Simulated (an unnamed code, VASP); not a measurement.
# Cross-check of K2WO4 (C2/m) between VASP and the unnamed code, part 3 of 3

Aim: how closely do two programs agree when they are given the same cell, functional and k mesh? Of the first pair: The structure shown is the start of the unnamed-code relaxation below; VASP solves that cell, so the two are compared at the walk's first step.

VASP 6.6.1 and the unnamed code.

So far. Step 4 (Side by side): The forces differ by 170 meV/Å r.m.s., which is 144.6 % of the r.m.s. force of 0.118 eV/Å (both taken over all components). Step 5 (unnamed code: relaxation, HSE06): This is the run of step 2 again, met here at its other cell.

## Step 6: VASP: single point, HSE06, relaxed atoms in a fixed cell, pair 2

Level of this step: HSE06, no spin polarisation; plane waves and PAW (K_sv, W, O) (VASP).

The same cell, functional and mesh now go to VASP, with its own data sets.

The run reads the wave functions of an earlier VASP run, which isn't shown here.

Contents of INCAR:

```
SYSTEM = K2WO4
PREC = Accurate
ENCUT = 520
EDIFF = 1E-06
NELM = 100
ISMEAR = 0
SIGMA = 0.01
LREAL = Auto
ALGO = Normal
LHFCALC = .TRUE.
AEXX = 0.25
GGA = PE
HFSCREEN = 0.208
LASPH = .TRUE.
NBANDS = 115
PRECFOCK = Fast
LORBIT = 11
LWAVE = .FALSE.
LCHARG = .FALSE.
ISIF = 2
```

Contents of POSCAR:

```
K2WO4
1.0
   -3.2750085100      6.1012330400      6.7678112800
    9.0509737600      0.0000000000      6.7447405700
    6.1629911350      3.0506165200     -0.0115353550
K W O
8 4 16
Direct
    0.1369724143      0.6299722462      0.7260560960
    0.6369724143      0.1299722462      0.7260560960
    0.3630275857      0.8700277538      0.2739439040
    0.8630275857      0.3700277538      0.2739439040
    0.2039377167      0.0489250557      0.5921219179
    0.7039377167      0.5489250557      0.5921219179
    0.2960622833      0.4510749443      0.4078780821
    0.7960622833      0.9510749443      0.4078780821
    0.4741576067      0.2979907009      0.0516857010
    0.9741576067      0.7979907009      0.0516857010
    0.0258423933      0.2020092991      0.9483142990
    0.5258423933      0.7020092991      0.9483142990
    0.4146284335      0.5083488723      0.6970733325
    0.9146284335      0.0083488723      0.6970733325
    0.3485359694      0.7284881077      0.8292542403
    0.8485359694      0.2284881077      0.8292542403
    0.0853715665      0.9916511277      0.3029266675
    0.5853715665      0.4916511277      0.3029266675
    0.1514640306      0.7715118923      0.1707457597
    0.6514640306      0.2715118923      0.1707457597
    0.1368139035      0.2248801838      0.7263708158
    0.6368139035      0.7248801838      0.7263708158
    0.3631860965      0.2751198162      0.2736291842
    0.8631860965      0.7751198162      0.2736291842
    0.4732817454      0.1401363922      0.0534353946
    0.9732817454      0.6401363922      0.0534353946
    0.0267182546      0.3598636078      0.9465646054
    0.5267182546      0.8598636078      0.9465646054
```

Contents of KPOINTS:

```
Automatic mesh
0
Gamma
1 1 2
0 0 0
```

PAW data sets: K_sv, W and O (PBE family, release 64).

Started as:

```
$ export OMP_NUM_THREADS=4
$ mpirun -np 1 vasp_std
```

The log of the run:

```text
[banner, memory and clock lines left out]
running    1 mpi-ranks, on    1 nodes
[...]
Offloading initialized ...    1 GPUs detected
[...]
LDA part: xc-table for (Slater+PW92), standard interpolation
 [... a notice as in an earlier step ...]

 found WAVECAR, reading the header
 POSCAR, INCAR and KPOINTS ok, starting setup
[...]
reading WAVECAR
 the WAVECAR file was read successfully
 initial charge from wavefunction
 entering main loop
       N       E                     dE             d eps       ncg     rms          rms(c)
DAV:   1    -0.242311410800E+03   -0.24231E+03   -0.71203E+00   512   0.132E+01    0.279E+01
DAV:   2    -0.242190537997E+03    0.12087E+00   -0.50202E-01   536   0.223E+00    0.146E+01
DAV:   3    -0.242199492257E+03   -0.89543E-02   -0.13008E-01   624   0.915E-01    0.807E+00
DAV:   4    -0.242194207730E+03    0.52845E-02   -0.18444E-02   608   0.468E-01    0.535E+00
[...]
DAV:   8    -0.242193150689E+03    0.41377E-04   -0.48772E-05   544   0.254E-02    0.696E-01
DAV:   9    -0.242193143507E+03    0.71821E-05   -0.19809E-05   488   0.160E-02    0.422E-01
DAV:  10    -0.242193142817E+03    0.68984E-06   -0.58322E-06   456   0.792E-03
   1 F= -.24219314E+03 E0= -.24219314E+03  d E =-.998722E-42
```

Parts of OUTCAR (step 6):

```text
  Total        7.5747665      7.2341699      7.3301535      0.0013210      0.0115445      0.1641075
  in kB       23.8663486     22.7932069     23.0956291      0.0041621      0.0363742      0.5170650
  external PRESSURE =      23.2517282 kB  Pullay stress =       0.0000000 kB

 POSITION                                       TOTAL-FORCE (eV/Angst)
 -----------------------------------------------------------------------------------
      9.72795      3.05062      5.16763        -0.003186      0.002180      0.001702
      3.56496      6.10124      5.17916        -0.003186      0.002180      0.001702
      8.37399      3.05061      8.32185         0.003186     -0.002180     -0.001702
      2.21100      6.10123      8.33339         0.003186     -0.002180     -0.001702
      3.42416      3.05061      1.70337         0.004155      0.002407     -0.004124
      6.31215      6.10122      8.45964         0.004155      0.002407     -0.004124
      5.62681      3.05062      5.04137        -0.004155     -0.002407      0.004124
      8.51479      6.10124     11.79765        -0.004155     -0.002407      0.004124
      1.46277      3.05062      5.21828         0.012979      0.004857     -0.025278
      4.35076      6.10124     11.97456         0.012979      0.004857     -0.025278
      7.58820      3.05061      1.52646        -0.012979     -0.004857      0.025278
     10.47618      6.10123      8.28273        -0.012979     -0.004857      0.025278
      7.53920      4.65625      6.22677        -0.020046     -0.346456      0.250952
      1.37621      7.70686      6.23830        -0.020046     -0.346456      0.250952
[...]
-----------------------------------------------------------------------------------
    total drift:                               -0.000002      0.000018      0.000047

  FREE ENERGIE OF THE ION-ELECTRON SYSTEM (eV)
  ---------------------------------------------------
  free  energy   TOTEN  =      -242.1931428170 eV

  energy  without entropy=     -242.1931428170  energy(sigma->0) =     -242.19314282

[... 2 parts as in an earlier step ...]

[... 1 further part left out ...]
[key lines of the parts left out:]
E-fermi :  -2.1774
```

The run ends at a pressure of 2.33 GPa, with forces up to 0.43 eV/Å.

## Step 7: Side by side

What differs besides the data sets and the points named for the pairs above, as far as they apply: the data sets hold 224 valence electrons in the unnamed code (on its PAW soft_1 files) and 192 in VASP. Total energies have different zeros and are not compared.

Compared:

```
              quantity  unnamed  VASP  difference
gap on the k mesh (eV)   6.415  6.440      -0.025
```

Forces on 7 of the 28 atoms, those with the largest forces and the largest differences (eV/Å; atoms numbered as in POSCAR):

```
atom       unnamed x, y, z           VASP x, y, z
 O13  0.000, -0.002, 0.000  -0.020, -0.346, 0.251
 O14  0.000, -0.002, 0.000  -0.020, -0.346, 0.251
 O15  0.000, -0.002, 0.000  0.020, -0.345, -0.249
 O17   0.000, 0.002, 0.000   0.020, 0.346, -0.251
 O18   0.000, 0.002, 0.000   0.020, 0.346, -0.251
 O19   0.000, 0.002, 0.000   -0.020, 0.345, 0.249
 O20   0.000, 0.002, 0.000   -0.020, 0.345, 0.249
```

The forces differ by 183 meV/Å r.m.s., where the r.m.s. force is 0.001 eV/Å in the unnamed code and 0.183 eV/Å in VASP: the atoms lie near their places of rest in the unnamed code, so a percentage would say little (all taken over all components). A gap on the mesh is an upper bound, since the band edges may lie between its points; neither run holds spin-orbit coupling, which can move the band edges of a compound of W.

## Step 8: Outcome

| Property | Result |
| --- | --- |
| r.m.s. force difference (single point, HSE06, start cell, pair 1) | 170 meV/Å |
| r.m.s. force difference (single point, HSE06, relaxed atoms in a fixed cell, pair 2) | 183 meV/Å |

In words: The r.m.s. force difference is 183 meV/Å (single point, HSE06, relaxed atoms in a fixed cell, pair 2), beyond the 12 meV/Å picked in this series as the mark of a large difference. The data sets hold unlike numbers of valence electrons (224 in the unnamed code and 192 in VASP), so part of the differences may come from the potentials. What causes the difference of the single point, HSE06, start cell, pair 1 pair stays open here. What causes the difference of the single point, HSE06, relaxed atoms in a fixed cell, pair 2 pair stays open here. Such differences can come from data sets, numerical settings and the points named under the comparisons, not from the functional's error against experiment.

[Lines on the potential files, build, host, timing and source positions are cut from VASP's logs without a mark.]

[Logs are printed without paths, hosts, clocks, repeated set-up lines and the standing remarks that a program may print on its own settings, such as how far it seeks lower states.]

[Hosts, paths, dates, database ids (printed as entryN), source tags and the programs' standing remarks are cut or masked in the printed files.]

[VASP runs that did not converge can be left out without a line of their own.]
